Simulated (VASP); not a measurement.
# Hf3As2 (R-3m) in VASP: single point with PBEsol

Aim: the single point of Hf3As2 with PBEsol.

Program: VASP 6.6.1. These are calculated values, not measurements. Logs are shortened: lines on timing, memory, paths and dates and some standing lists are left out, and cuts for length are marked.

**1. The cell of the first run**

Symmetry: R-3m, No. 166, trigonal system. The conventional cell has a = 3.607 Å, b = 3.607 Å, c = 26.733 Å, α = 90.00°, β = 90.00°, γ = 120.00°. Within 3.7 Å of Hf (site symmetry 3m) lie 3 As at 2.66 Å and 9 Hf at 3.11 to 3.61 Å. Hf (site symmetry -3m) has 6 As at 2.66 Å and 6 Hf at 3.61 Å within 3.7 Å. Within 3.7 Å of As (site symmetry 3m) lie 6 Hf at 2.66 Å and 6 As at 3.61 Å.

**2. Single point, PBEsol**

File INCAR:

```
SYSTEM = Hf3As2
ALGO = Fast
EDIFF = 1E-7
ENCUT = 520
GGA = PS
ISIF = 2
ISMEAR = 0
LASPH = .True.
LCHARG = .True.
LELF = .True.
LREAL = .False.
LVHAR = .True.
LWAVE = .False.
NBANDS = 28
NELM = 80
PREC = Accurate
SIGMA = 0.1
```

File KPOINTS:

```
k-points
0
Gamma
  12 12 12
  0 0 0
```

File POSCAR:

```
Hf3As2
1.0
    1.8036962740      1.0413645294      8.9110402468
   -1.8036962740      1.0413645294      8.9110402468
    0.0000000000     -2.0827290587      8.9110402468
Hf As
3 2
Direct
    0.7900940834      0.7900940834      0.7900940834
    0.2099059166      0.2099059166      0.2099059166
    0.0000000000      0.0000000000      0.0000000000
    0.6049598688      0.6049598688      0.6049598688
    0.3950401312      0.3950401312      0.3950401312
```

Potentials or basis: VASP PAW PBE potentials, release 64 (Hf_pv, As).

Run with:

```sh
cat potpaw_PBE.64/Hf_pv/POTCAR potpaw_PBE.64/As/POTCAR > POTCAR
mpirun -np 1 vasp_std > vasp.out
```

OUTCAR:

```text
SYSTEM = Hf3As2
   EDIFF = 1E-7
   ENCUT = 520
   GGA = PS
   ISIF = 2
   ISMEAR = 0
   LASPH = .True.
   LREAL = .False.
   NELM = 80
   PREC = Accurate

 ion  position               nearest neighbor table
   1  0.790  0.790  0.790-   5 2.66   5 2.66   5 2.66   2 3.11   2 3.11   2 3.11
   2  0.210  0.210  0.210-   4 2.66   4 2.66   4 2.66   1 3.11   1 3.11   1 3.11
   3  0.000  0.000  0.000-   4 2.66   4 2.66   5 2.66   5 2.66   4 2.66   5 2.66
   4  0.605  0.605  0.605-   3 2.66   3 2.66   3 2.66   2 2.66   2 2.66   2 2.66
   5  0.395  0.395  0.395-   3 2.66   3 2.66   3 2.66   1 2.66   1 2.66   1 2.66

  LATTYP: Found a trigonal (rhomboedric) cell.
 ALAT       =     9.1511965672
 COS(alpha) =     0.9223035737

  Lattice vectors:

 A1 = (   1.8036962740,   1.0413645294,   8.9110402468)
 A2 = (  -1.8036962740,   1.0413645294,   8.9110402468)
 A3 = (   0.0000000000,  -2.0827290587,   8.9110402468)

Analysis of symmetry for initial positions (statically):
=====================================================================
 Subroutine PRICEL returns:
 Original cell was already a primitive cell.

 Routine SETGRP: Setting up the symmetry group for a
 trigonal (rhombohedral) supercell.

 Subroutine GETGRP returns: Found 12 space group operations
 (whereof 12 operations were pure point group operations)
 out of a pool of 12 trial point group operations.

The static configuration has the point symmetry D_3d.

Analysis of symmetry for dynamics (positions and initial velocities):
=====================================================================
 Subroutine PRICEL returns:
 Original cell was already a primitive cell.

 Routine SETGRP: Setting up the symmetry group for a
 trigonal (rhombohedral) supercell.

 Subroutine GETGRP returns: Found 12 space group operations
 (whereof 12 operations were pure point group operations)
 out of a pool of 12 trial point group operations.

The dynamic configuration has the point symmetry D_3d.

 Subroutine INISYM returns: Found 12 space group operations
 (whereof 12 operations are pure point group operations),
 and found     1 'primitive' translations

----------------------------------------------------------------------------------------

                                     Primitive cell

  volume of cell :     100.4259

  direct lattice vectors                    reciprocal lattice vectors
     1.803696274  1.041364529  8.911040247     0.277208534  0.160046422  0.037406781
    -1.803696274  1.041364529  8.911040247    -0.277208534  0.160046422  0.037406781
     0.000000000 -2.082729059  8.911040247     0.000000000 -0.320092844  0.037406781

  length of vectors
     9.151196567  9.151196567  9.151196567     0.322271153  0.322271153  0.322271153

  position of ions in fractional coordinates (direct lattice)
     0.790094083  0.790094083  0.790094083
     0.209905917  0.209905917  0.209905917
     0.000000000  0.000000000  0.000000000
     0.604959869  0.604959869  0.604959869
     0.395040131  0.395040131  0.395040131

  ion indices of the primitive-cell ions
   primitive index   ion index
                 1           1
                 2           2
                 3           3
                 4           4
                 5           5

----------------------------------------------------------------------------------------

 KPOINTS: k-points

Automatic generation of k-mesh.
 Grid dimensions read from file:
 generate k-points for:   12   12   12

 Generating k-lattice:

  Cartesian coordinates                     Fractional coordinates (reciprocal lattice)
     0.023100711  0.013337202  0.003117232     0.083333333  0.000000000  0.000000000
    -0.023100711  0.013337202  0.003117232     0.000000000  0.083333333  0.000000000
     0.000000000 -0.026674404  0.003117232     0.000000000  0.000000000  0.083333333

  Length of vectors
     0.026855929  0.026855929  0.026855929

  Shift w.r.t. Gamma in fractional coordinates (k-lattice)
     0.000000000  0.000000000  0.000000000

 Subroutine IBZKPT returns following result:
 ===========================================

 Found    189 irreducible k-points:

 Following reciprocal coordinates:
            Coordinates               Weight
  0.000000  0.000000  0.000000      1.000000
  0.083333 -0.000000 -0.000000      6.000000
  0.166667  0.000000  0.000000      6.000000
  0.250000 -0.000000  0.000000      6.000000
  0.333333 -0.000000 -0.000000      6.000000
  0.416667 -0.000000 -0.000000      6.000000
[... 16 lines left out ...]
  0.500000  0.166667 -0.000000     12.000000
 -0.416667  0.166667  0.000000     12.000000
 [... further k-points ...]
   k-points           NKPTS =    189   k-points in BZ     NKDIM =    189   number of bands    NBANDS=     28
   number of dos      NEDOS =    301   number of ions     NIONS =      5
   total plane-waves  NPLWV = 343000
   dimension x,y,z NGX =    70 NGY =   70 NGZ =   70
   dimension x,y,z NGXF=   140 NGYF=  140 NGZF=  140
   ions per type =               3   2
   NGX,Y,Z   is equivalent  to a cutoff of  12.72, 12.72, 12.72 a.u.
   NGXF,Y,Z  is equivalent  to a cutoff of  25.43, 25.43, 25.43 a.u.
 SYSTEM =  Hf3As2
   PREC   = accura    normal or accurate (medium, high low for compatibility)
   ISTART =      0    job   : 0-new  1-cont  2-samecut
   ICHARG =      2    charge: 1-file 2-atom 10-const
   ISPIN  =      1    spin polarized calculation?
   LNONCOLLINEAR =      F non collinear calculations
   LSORBIT =      F    spin-orbit coupling
   LASPH  =      T    aspherical Exc in radial PAW
   ENCUT  =  520.0 eV  38.22 Ry    6.18 a.u.  17.02 17.02 17.02*2*pi/ulx,y,z
   NELM   =     80;   NELMIN=  2; NELMDL= -5     # of ELM steps
   EDIFF  = 0.1E-06   stopping-criterion for ELM
   LREAL  =      F    real-space projection
   EDIFFG = 0.1E-05   stopping-criterion for IOM
   NSW    =      0    number of steps for IOM
   IBRION =     -1    ionic relax: 0-MD 1-quasi-New 2-CG
   NFREE  =      0    steps in history (QN), initial steepest desc. (CG)
   ISIF   =      2    stress and relaxation
   ISYM   =      2    0-nonsym 1-usesym 2-fastsym
   POTIM  = 0.5000    time-step for ionic-motion
   TEBEG  =    0.0;   TEEND  =   0.0 temperature during run
   PSTRESS=    0.0 pullay stress
   NELECT =      40.0000    total number of electrons
   NUPDOWN=      -1.0000    fix difference up-down
   EMIN   =  10.00;   EMAX   =-10.00  energy-range for DOS
   EFERMI =   0.00;   METHOD = LEGACY
   ISMEAR =     0;   SIGMA  =   0.10  broadening in eV -4-tet -1-fermi 0-gaus
   EFERMI_NEDOS =   21; number of points for ismear=-14 and -15
   IALGO  =     68    algorithm
   IMIX   =      4    mixing-type and parameters
     AMIX     =   0.40;   BMIX     =  1.00
     AMIX_MAG =   1.60;   BMIX_MAG =  1.00
  volume/ion in A,a.u.               =      20.09       135.54
  Fermi-wavevector in a.u.,A,eV,Ry     =   1.204517  2.276207 19.740160  1.450861
  Thomas-Fermi vector in A             =   2.340240
   LORBIT       =      0    0 simple, 1 ext, 2 COOP (PROOUT), +10 PAW based schemes
   GGA     = PS    functional components
   LHFCALC =     F    Hartree Fock is set to
   AEXX    =    0.0000 exact exchange contribution
   IVDW    =     0    specifies the selected vdW correction
   LEPSILON=     F    determine dielectric tensor
   LRPA    =     F    only Hartree local field effects (RPA)
 non-spin polarized calculation
 RMM-DIIS sequential band-by-band and
 Gauss-broadening in eV      SIGMA  =   0.10
  energy-cutoff  :      520.00
  volume of cell :      100.43
 maximum number of plane-waves:      2745
 NGX is ok and might be reduce to    70
   NGX = 33   NGY = 33   NGZ = 33

 number of electron      40.0000002 magnetization

 Free energy of the ion-electron system (eV)
  ---------------------------------------------------
  ext. energy  EPLUGINS =         0.00000000
  ---------------------------------------------------
  free energy    TOTEN  =       -45.61492925 eV

  energy without entropy =      -45.60654733  energy(sigma->0) =      -45.61073829

 E-fermi :   5.8004     XC(G=0): -11.3129

 val. band max:        5.8001622714   @ k =   0.5000   0.4167   0.2500
 cond. band min:       5.8055919328   @ k =   0.5000   0.5000   0.5000
 fundamental gap:      0.0054296615
 Fermi energy:         5.8003542422

 k-point     1 :       0.0000    0.0000    0.0000
  band No.  band energies     occupation
      1     -25.7314      2.00000
      2     -25.5924      2.00000
      3     -25.5924      2.00000
      4     -25.1744      2.00000
      5     -24.9289      2.00000
      6     -24.9289      2.00000
[... 20 lines left out ...]
     27       8.5743      0.00000
     28       8.7100      0.00000

 k-point     2 :       0.0833   -0.0000   -0.0000
  band No.  band energies     occupation
      1     -25.7284      2.00000
      2     -25.6063      2.00000
      3     -25.5955      2.00000
      4     -25.1695      2.00000
      5     -24.9514      2.00000
      6     -24.9337      2.00000
[... 20 lines left out ...]
     27       8.3464      0.00000
     28       8.6205      0.00000

 k-point     3 :       0.1667    0.0000    0.0000
  band No.  band energies     occupation
      1     -25.7204      2.00000
      2     -25.6440      2.00000
      3     -25.6041      2.00000
      4     -25.1574      2.00000
      5     -25.0013      2.00000
      6     -24.9465      2.00000
[... 20 lines left out ...]
     27       8.6282      0.00000
     28       8.7231      0.00000

 k-point     4 :       0.2500   -0.0000    0.0000
  band No.  band energies     occupation
      1     -25.7099      2.00000
      2     -25.6944      2.00000
      3     -25.6158      2.00000
      4     -25.1457      2.00000
      5     -25.0584      2.00000
      6     -24.9633      2.00000
[... 578 lines left out ...]
     27       9.0411      0.00000
     28       9.3338      0.00000

 k-point    23 :       0.5000    0.1667   -0.0000
  band No.  band energies     occupation
      1     -25.7689      2.00000
      2     -25.6868      2.00000
      3     -25.6656      2.00000
      4     -25.1441      2.00000
      5     -25.1278      2.00000
      6     -25.0362      2.00000
[... 20 lines left out ...]
     27       9.1501      0.00000
     28       9.4013      0.00000

 k-point    24 :      -0.4167    0.1667    0.0000
  band No.  band energies     occupation
      1     -25.7776      2.00000
      2     -25.6840      2.00000
      3     -25.6713      2.00000
      4     -25.1467      2.00000
      5     -25.1370      2.00000
      6     -25.0391      2.00000
[... 20 lines left out ...]
     27       9.2354      0.00000
     28       9.8366      0.00000

 [... further k-points ...]
[... 5 lines left out ...]
  --------------------------------------------------------------------------------------
  -------------------------------------------------------------------------------------
  Total       -0.0557358     -0.0557358     -0.0133041      0.0000000     -0.0000000      0.0000000
  in kB       -0.8891985     -0.8891985     -0.2122519      0.0000000     -0.0000000      0.0000000
  external PRESSURE =      -0.6635496 kB  Pullay stress =       0.0000000 kB

 VOLUME and BASIS-vectors are now :
 -----------------------------------------------------------------------------
  energy-cutoff  :      520.00
  volume of cell :      100.43
      direct lattice vectors                 reciprocal lattice vectors
     1.803696274  1.041364529  8.911040247     0.277208534  0.160046422  0.037406781
    -1.803696274  1.041364529  8.911040247    -0.277208534  0.160046422  0.037406781
     0.000000000 -2.082729059  8.911040247     0.000000000 -0.320092844  0.037406781

 POSITION                                       TOTAL-FORCE (eV/Angst)
 -----------------------------------------------------------------------------------
      0.00000      0.00000     21.12168         0.000000      0.000000      0.018299
      0.00000      0.00000      5.61144         0.000000     -0.000000     -0.018299
      0.00000      0.00000      0.00000         0.000000      0.000000      0.000000
      0.00000      0.00000     16.17247         0.000000     -0.000000     -0.012428
      0.00000      0.00000     10.56066         0.000000      0.000000      0.012428
 -----------------------------------------------------------------------------------
    total drift:                               -0.000000     -0.000000      0.000000

  FREE ENERGIE OF THE ION-ELECTRON SYSTEM (eV)
  ---------------------------------------------------
  free  energy   TOTEN  =       -45.6149292476 eV

  energy  without entropy=      -45.6065473312  energy(sigma->0) =      -45.61073829
```

It took 39 min on 1 thread of Intel Xeon 6975P-C (Granite Rapids), shared host; peak memory 1 GiB.

Results:

```
Free energy            : -45.6149 eV
Pressure               : -0.1 GPa
Largest force          : 0.018 eV/Å
Band gap on the k mesh : zero (bands 20 and 21 overlap by 0.80 eV)
```

Forces on the atoms (eV/Å):
```
Hf   0.000  0.000  0.018
Hf   0.000  0.000 -0.018
Hf   0.000  0.000  0.000
As   0.000  0.000 -0.012
As   0.000  0.000  0.012
```

Caveat: the PAW data sets were made with another functional, which shifts forces and pressure a little; spin-orbit coupling is left out, which moves the levels of the heavy elements.
